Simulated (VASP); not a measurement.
# MoPd (R-3m) in VASP: notebook, part 2 of 2

VASP 6.6.1. Earlier steps stand in the parts before.

## Step 3: Single point, PBEsol

This run uses another cell than the first one, of 14.33 Å³/atom, 1.028 times its volume.

Input file INCAR:

```
SYSTEM = MoPd
PREC     = Accurate       ! precision mode
ENCUT    = 520            ! plane-wave cutoff, eV
EDIFF    = 1E-6           ! SCF threshold, eV
ISMEAR   = 0              ! smearing method
SIGMA    = 0.15           ! smearing width, eV
LREAL    = .FALSE.        ! projectors in reciprocal space
LASPH    = .TRUE.         ! aspherical terms in the spheres
NELM     = 60             ! most SCF steps
ALGO     = Normal         ! electronic algorithm
ISIF     = 2              ! what is computed and relaxed
LWAVE    = .FALSE.        ! write WAVECAR
LCHARG   = .TRUE.         ! write CHGCAR
GGA      = PS             ! functional
LELF     = .TRUE.         ! ELF
LVHAR    = .TRUE.       
NBANDS   = 19             ! bands
```

Input file KPOINTS:

```
regular mesh
0
G
  12 12 12
  0 0 0
```

Input file POSCAR:

```
MoPd
1.0
    1.3520709287      0.7806185088      4.5256215598
   -1.3520709287      0.7806185088      4.5256215598
    0.0000000000     -1.5612370273      4.5256215598
Mo Pd
1 1
Direct
    0.0000000000      0.0000000000      0.0000000000
    0.5000000000      0.5000000000      0.5000000000
```

Potentials or basis: VASP PAW PBE potentials, release 64 (Mo_sv, Pd).

Launch:

```bash
> cat potpaw_PBE.64/Mo_sv/POTCAR potpaw_PBE.64/Pd/POTCAR > POTCAR
> mpirun -np 1 vasp_std > vasp.out
```

OUTCAR:

```text
SYSTEM = MoPd
   PREC = Accurate
   ENCUT = 520
   EDIFF = 1E-6
   ISMEAR = 0
   LREAL = .FALSE.
   LASPH = .TRUE.
   NELM = 60
   ISIF = 2
   GGA = PS

 ion  position               nearest neighbor table
   1  0.000  0.000  0.000-   2 2.75   2 2.75   2 2.75   2 2.75   2 2.75   2 2.75
   2  0.500  0.500  0.500-   1 2.75   1 2.75   1 2.75   1 2.75   1 2.75   1 2.75

  LATTYP: Found a trigonal (rhomboedric) cell.
 ALAT       =     4.7873491156
 COS(alpha) =     0.8404713299

  Lattice vectors:

 A1 = (   1.3520709287,   0.7806185088,   4.5256215598)
 A2 = (  -1.3520709287,   0.7806185088,   4.5256215598)
 A3 = (   0.0000000000,  -1.5612370273,   4.5256215598)

Analysis of symmetry for initial positions (statically):
=====================================================================
 Subroutine PRICEL returns:
 Original cell was already a primitive cell.

 Routine SETGRP: Setting up the symmetry group for a
 trigonal (rhombohedral) supercell.

 Subroutine GETGRP returns: Found 12 space group operations
 (whereof 12 operations were pure point group operations)
 out of a pool of 12 trial point group operations.

The static configuration has the point symmetry D_3d.

Analysis of symmetry for dynamics (positions and initial velocities):
=====================================================================
 Subroutine PRICEL returns:
 Original cell was already a primitive cell.

 Routine SETGRP: Setting up the symmetry group for a
 trigonal (rhombohedral) supercell.

 Subroutine GETGRP returns: Found 12 space group operations
 (whereof 12 operations were pure point group operations)
 out of a pool of 12 trial point group operations.

The dynamic configuration has the point symmetry D_3d.

 Subroutine INISYM returns: Found 12 space group operations
 (whereof 12 operations are pure point group operations),
 and found     1 'primitive' translations

----------------------------------------------------------------------------------------

                                     Primitive cell

  volume of cell :      28.6594

  direct lattice vectors                    reciprocal lattice vectors
     1.352070929  0.780618509  4.525621560     0.369803085  0.213505911  0.073654708
    -1.352070929  0.780618509  4.525621560    -0.369803085  0.213505911  0.073654708
     0.000000000 -1.561237027  4.525621560     0.000000000 -0.427011822  0.073654707

  length of vectors
     4.787349116  4.787349116  4.787349116     0.433317564  0.433317564  0.433317565

  position of ions in fractional coordinates (direct lattice)
     0.000000000  0.000000000  0.000000000
     0.500000000  0.500000000  0.500000000

  ion indices of the primitive-cell ions
   primitive index   ion index
                 1           1
                 2           2

----------------------------------------------------------------------------------------

 KPOINTS: regular mesh

Automatic generation of k-mesh.
 Grid dimensions read from file:
 generate k-points for:   12   12   12

 Generating k-lattice:

  Cartesian coordinates                     Fractional coordinates (reciprocal lattice)
     0.030816924  0.017792159  0.006137892     0.083333333 -0.000000000 -0.000000000
    -0.030816924  0.017792159  0.006137892    -0.000000000  0.083333333 -0.000000000
     0.000000000 -0.035584319  0.006137892     0.000000000  0.000000000  0.083333333

  Length of vectors
     0.036109797  0.036109797  0.036109797

  Shift w.r.t. Gamma in fractional coordinates (k-lattice)
     0.000000000  0.000000000  0.000000000

 Subroutine IBZKPT returns following result:
 ===========================================

 Found    189 irreducible k-points:

 Following reciprocal coordinates:
            Coordinates               Weight
  0.000000  0.000000  0.000000      1.000000
  0.083333  0.000000  0.000000      6.000000
  0.166667 -0.000000  0.000000      6.000000
  0.250000  0.000000  0.000000      6.000000
  0.333333  0.000000 -0.000000      6.000000
  0.416667  0.000000 -0.000000      6.000000
[... 16 lines left out ...]
  0.500000  0.166667  0.000000     12.000000
 -0.416667  0.166667  0.000000     12.000000
 [... further k-points ...]
   k-points           NKPTS =    189   k-points in BZ     NKDIM =    189   number of bands    NBANDS=     19
   number of dos      NEDOS =    301   number of ions     NIONS =      2
   total plane-waves  NPLWV =  46656
   dimension x,y,z NGX =    36 NGY =   36 NGZ =   36
   dimension x,y,z NGXF=    72 NGYF=   72 NGZF=   72
   ions per type =               1   1
   NGX,Y,Z   is equivalent  to a cutoff of  12.50, 12.50, 12.50 a.u.
   NGXF,Y,Z  is equivalent  to a cutoff of  25.00, 25.00, 25.00 a.u.
 SYSTEM =  MoPd
   PREC   = accura    normal or accurate (medium, high low for compatibility)
   ISTART =      0    job   : 0-new  1-cont  2-samecut
   ICHARG =      2    charge: 1-file 2-atom 10-const
   ISPIN  =      1    spin polarized calculation?
   LNONCOLLINEAR =      F non collinear calculations
   LSORBIT =      F    spin-orbit coupling
   LASPH  =      T    aspherical Exc in radial PAW
   ENCUT  =  520.0 eV  38.22 Ry    6.18 a.u.   8.90  8.90  8.90*2*pi/ulx,y,z
   NELM   =     60;   NELMIN=  2; NELMDL= -5     # of ELM steps
   EDIFF  = 0.1E-05   stopping-criterion for ELM
   LREAL  =      F    real-space projection
[... 7 lines left out ...]
   TEBEG  =    0.0;   TEEND  =   0.0 temperature during run
   PSTRESS=    0.0 pullay stress
   NELECT =      24.0000    total number of electrons
   NUPDOWN=      -1.0000    fix difference up-down
   EMIN   =  10.00;   EMAX   =-10.00  energy-range for DOS
   EFERMI =   0.00;   METHOD = LEGACY
   ISMEAR =     0;   SIGMA  =   0.15  broadening in eV -4-tet -1-fermi 0-gaus
   EFERMI_NEDOS =   21; number of points for ismear=-14 and -15
   IALGO  =     38    algorithm
   IMIX   =      4    mixing-type and parameters
     AMIX     =   0.40;   BMIX     =  1.00
     AMIX_MAG =   1.60;   BMIX_MAG =  1.00
  volume/ion in A,a.u.               =      14.33        96.70
  Fermi-wavevector in a.u.,A,eV,Ry     =   1.543083  2.916004 32.396906  2.381105
  Thomas-Fermi vector in A             =   2.648796
   LORBIT       =      0    0 simple, 1 ext, 2 COOP (PROOUT), +10 PAW based schemes
   GGA     = PS    functional components
   LHFCALC =     F    Hartree Fock is set to
   AEXX    =    0.0000 exact exchange contribution
   IVDW    =     0    specifies the selected vdW correction
   LEPSILON=     F    determine dielectric tensor
   LRPA    =     F    only Hartree local field effects (RPA)
 non-spin polarized calculation
 Gauss-broadening in eV      SIGMA  =   0.15
  energy-cutoff  :      520.00
  volume of cell :       28.66
 maximum number of plane-waves:       784
   NGX = 17   NGY = 17   NGZ = 17

 number of electron      24.0000000 magnetization

 Free energy of the ion-electron system (eV)
  ---------------------------------------------------
  ext. energy  EPLUGINS =         0.00000000
  ---------------------------------------------------
  free energy    TOTEN  =       -17.57338655 eV

  energy without entropy =      -17.55002224  energy(sigma->0) =      -17.56170440

 E-fermi :  12.2981     XC(G=0): -13.8140

 val. band max:       12.2961755760   @ k =  -0.1667   0.4167   0.0833
 cond. band min:      12.3093027647   @ k =   0.1667   0.1667   0.0833
 fundamental gap:      0.0131271887
 Fermi energy:        12.2980671014

 k-point     1 :       0.0000    0.0000    0.0000
  band No.  band energies     occupation
      1     -48.6473      2.00000
      2     -22.8689      2.00000
      3     -21.8866      2.00000
      4     -21.8866      2.00000
      5       4.4177      2.00000
      6       6.2684      2.00000
[... 11 lines left out ...]
     18      25.8853      0.00000
     19      27.2807      0.00000

 k-point     2 :       0.0833    0.0000    0.0000
  band No.  band energies     occupation
      1     -48.6307      2.00000
      2     -22.8540      2.00000
      3     -21.9935      2.00000
      4     -21.9106      2.00000
      5       4.6779      2.00000
      6       6.4730      2.00000
[... 476 lines left out ...]
 k-point    24 :      -0.4167    0.1667    0.0000
  band No.  band energies     occupation
      1     -48.3792      2.00000
      2     -23.2583      2.00000
      3     -22.6262      2.00000
      4     -22.4818      2.00000
      5       7.1814      2.00000
      6       7.4105      2.00000
[... 11 lines left out ...]
     18      24.6816      0.00000
     19      25.3839      0.00000

 [... further k-points ...]
[... 5 lines left out ...]
  --------------------------------------------------------------------------------------
  -------------------------------------------------------------------------------------
  Total        1.6099792      1.6099792      1.6699860      0.0000000     -0.0000000      0.0000000
  in kB       90.0042545     90.0042539     93.3588718      0.0000000     -0.0000001      0.0000000
  external PRESSURE =      91.1224600 kB  Pullay stress =       0.0000000 kB

 VOLUME and BASIS-vectors are now :
 -----------------------------------------------------------------------------
  energy-cutoff  :      520.00
  volume of cell :       28.66
      direct lattice vectors                 reciprocal lattice vectors
     1.352070929  0.780618509  4.525621560     0.369803085  0.213505911  0.073654708
    -1.352070929  0.780618509  4.525621560    -0.369803085  0.213505911  0.073654708
     0.000000000 -1.561237027  4.525621560     0.000000000 -0.427011822  0.073654707

 POSITION                                       TOTAL-FORCE (eV/Angst)
 -----------------------------------------------------------------------------------
      0.00000      0.00000      0.00000         0.000000     -0.000000      0.000000
      0.00000     -0.00000      6.78843         0.000000      0.000000      0.000000
 -----------------------------------------------------------------------------------
    total drift:                                0.000000     -0.000000      0.000000

  FREE ENERGIE OF THE ION-ELECTRON SYSTEM (eV)
  ---------------------------------------------------
  free  energy   TOTEN  =       -17.5733865546 eV

  energy  without entropy=      -17.5500222408  energy(sigma->0) =      -17.56170440
```

Run time: 2.2 min. Hardware: 1 thread of Intel Xeon Platinum 8259CL at 2.50GHz (Skylake/Cascade Lake), shared host; peak memory 0.28 GiB.

What came out:

```
Free energy            : -17.5734 eV
Pressure               : 9.1 GPa
Band gap on the k mesh : zero (band 12 reaches 13.92 eV, above the bottom of band 13 at 11.18 eV)
```

Stress tensor (GPa, compression positive):
```
9.00 0.00 0.00
0.00 9.00 0.00
0.00 0.00 9.34
```

Levels at points of the mesh, in eV from the Fermi level:
```
           k point  band 8  band 9  band 10  band 11  band 12  band 13  band 14  band 15  band 16  band 17
(0.00, 0.00, 0.00)   -3.57   -2.82    -2.57    -2.57    -0.09    -0.09     0.54     2.85     2.85     9.29
(0.50, 0.00, 0.00)   -3.70   -3.25    -2.60    -1.24    -0.55     1.00     4.06     4.76     6.23     8.99
(0.50, 0.50, 0.00)   -3.21   -2.90    -0.56     0.48     0.79     2.37     2.86     3.57     4.78     9.55
(0.50, 0.50, 0.50)   -3.44   -3.44    -2.23    -2.04    -2.04    -0.67    -0.67     2.25     2.25    13.07
```

Caveat: the PAW data sets were made with another functional, which shifts forces and pressure a little.

## Step 4: Single point, PBEsol

This run uses another cell than the first one, of 14.72 Å³/atom, 1.056 times its volume.

Input file INCAR:

```
SYSTEM = MoPd
PREC = Accurate
ENCUT = 520
EDIFF = 1E-6
ISMEAR = 0
SIGMA = 0.15
LREAL = .FALSE.
LASPH = .TRUE.
NELM = 100
ALGO = Normal
ISIF = 2
LWAVE = .FALSE.
LCHARG = .FALSE.
GGA = PS
NBANDS = 19
```

KPOINTS is that of step 3.

Input file POSCAR:

```
MoPd
1.0
    1.3641436293      0.7875886857      4.5660310333
   -1.3641436293      0.7875886857      4.5660310333
    0.0000000000     -1.5751773812      4.5660310333
Mo Pd
1 1
Direct
    0.0000000000      0.0000000000      0.0000000000
    0.5000000000      0.5000000000      0.5000000000
```

Launch:

```bash
> cat potpaw_PBE.64/Mo_sv/POTCAR potpaw_PBE.64/Pd/POTCAR > POTCAR
> mpirun -np 1 vasp_std > vasp.out
```

It took 2.2 min on 1 thread of Intel Xeon Platinum 8259CL at 2.50GHz (Skylake/Cascade Lake), shared host; peak memory 0.28 GiB.

Results (log left out):

* Free energy: -17.5998 eV
* Pressure: 1.8 GPa
* Band gap on the k mesh: zero (band 12 reaches 13.41 eV, above the bottom of band 13 at 10.77 eV)

Stress tensor (GPa, compression positive):
```
1.62 0.00 0.00
0.00 1.62 0.00
0.00 0.00 2.16
```

Levels at points of the mesh, in eV from the Fermi level:
| k point | band 8 | band 9 | band 10 | band 11 | band 12 | band 13 | band 14 | band 15 | band 16 | band 17 |
| --- | --- | --- | --- | --- | --- | --- | --- | --- | --- | --- |
| (0.00, 0.00, 0.00) | -3.44 | -2.73 | -2.48 | -2.48 | -0.08 | -0.08 | 0.53 | 2.74 | 2.74 | 8.98 |
| (0.50, 0.00, 0.00) | -3.55 | -3.16 | -2.51 | -1.18 | -0.55 | 0.99 | 3.90 | 4.59 | 6.08 | 8.78 |
| (0.50, 0.50, 0.00) | -3.10 | -2.79 | -0.56 | 0.45 | 0.80 | 2.28 | 2.75 | 3.46 | 4.61 | 9.25 |
| (0.50, 0.50, 0.50) | -3.31 | -3.31 | -2.13 | -1.97 | -1.97 | -0.63 | -0.63 | 2.18 | 2.18 | 12.90 |

Caveat: the PAW data sets were made with another functional, which shifts forces and pressure a little.

## Step 5: Summary

| cell | gap on the mesh (eV) | pressure (GPa) |
| --- | --- | --- |
| a = 4.744 Å, angles 32.8°, 2 atoms | none | 17.6 |
| a = 4.787 Å, angles 32.8°, 2 atoms | none | 9.1 |
| a = 4.830 Å, angles 32.8°, 2 atoms | none | 1.8 |

Alike in all rows: task single point; level PBEsol; potentials or basis VASP PAW PBE potentials, release 64 (Mo_sv, Pd); no spin polarisation; k mesh 12 × 12 × 12; cutoff (eV) 520; smearing gaussian 0.15 eV.

Caveats: the PAW data sets were made with another functional, which shifts forces and pressure a little.

Absolute energies hang on the potentials; compare differences alone.
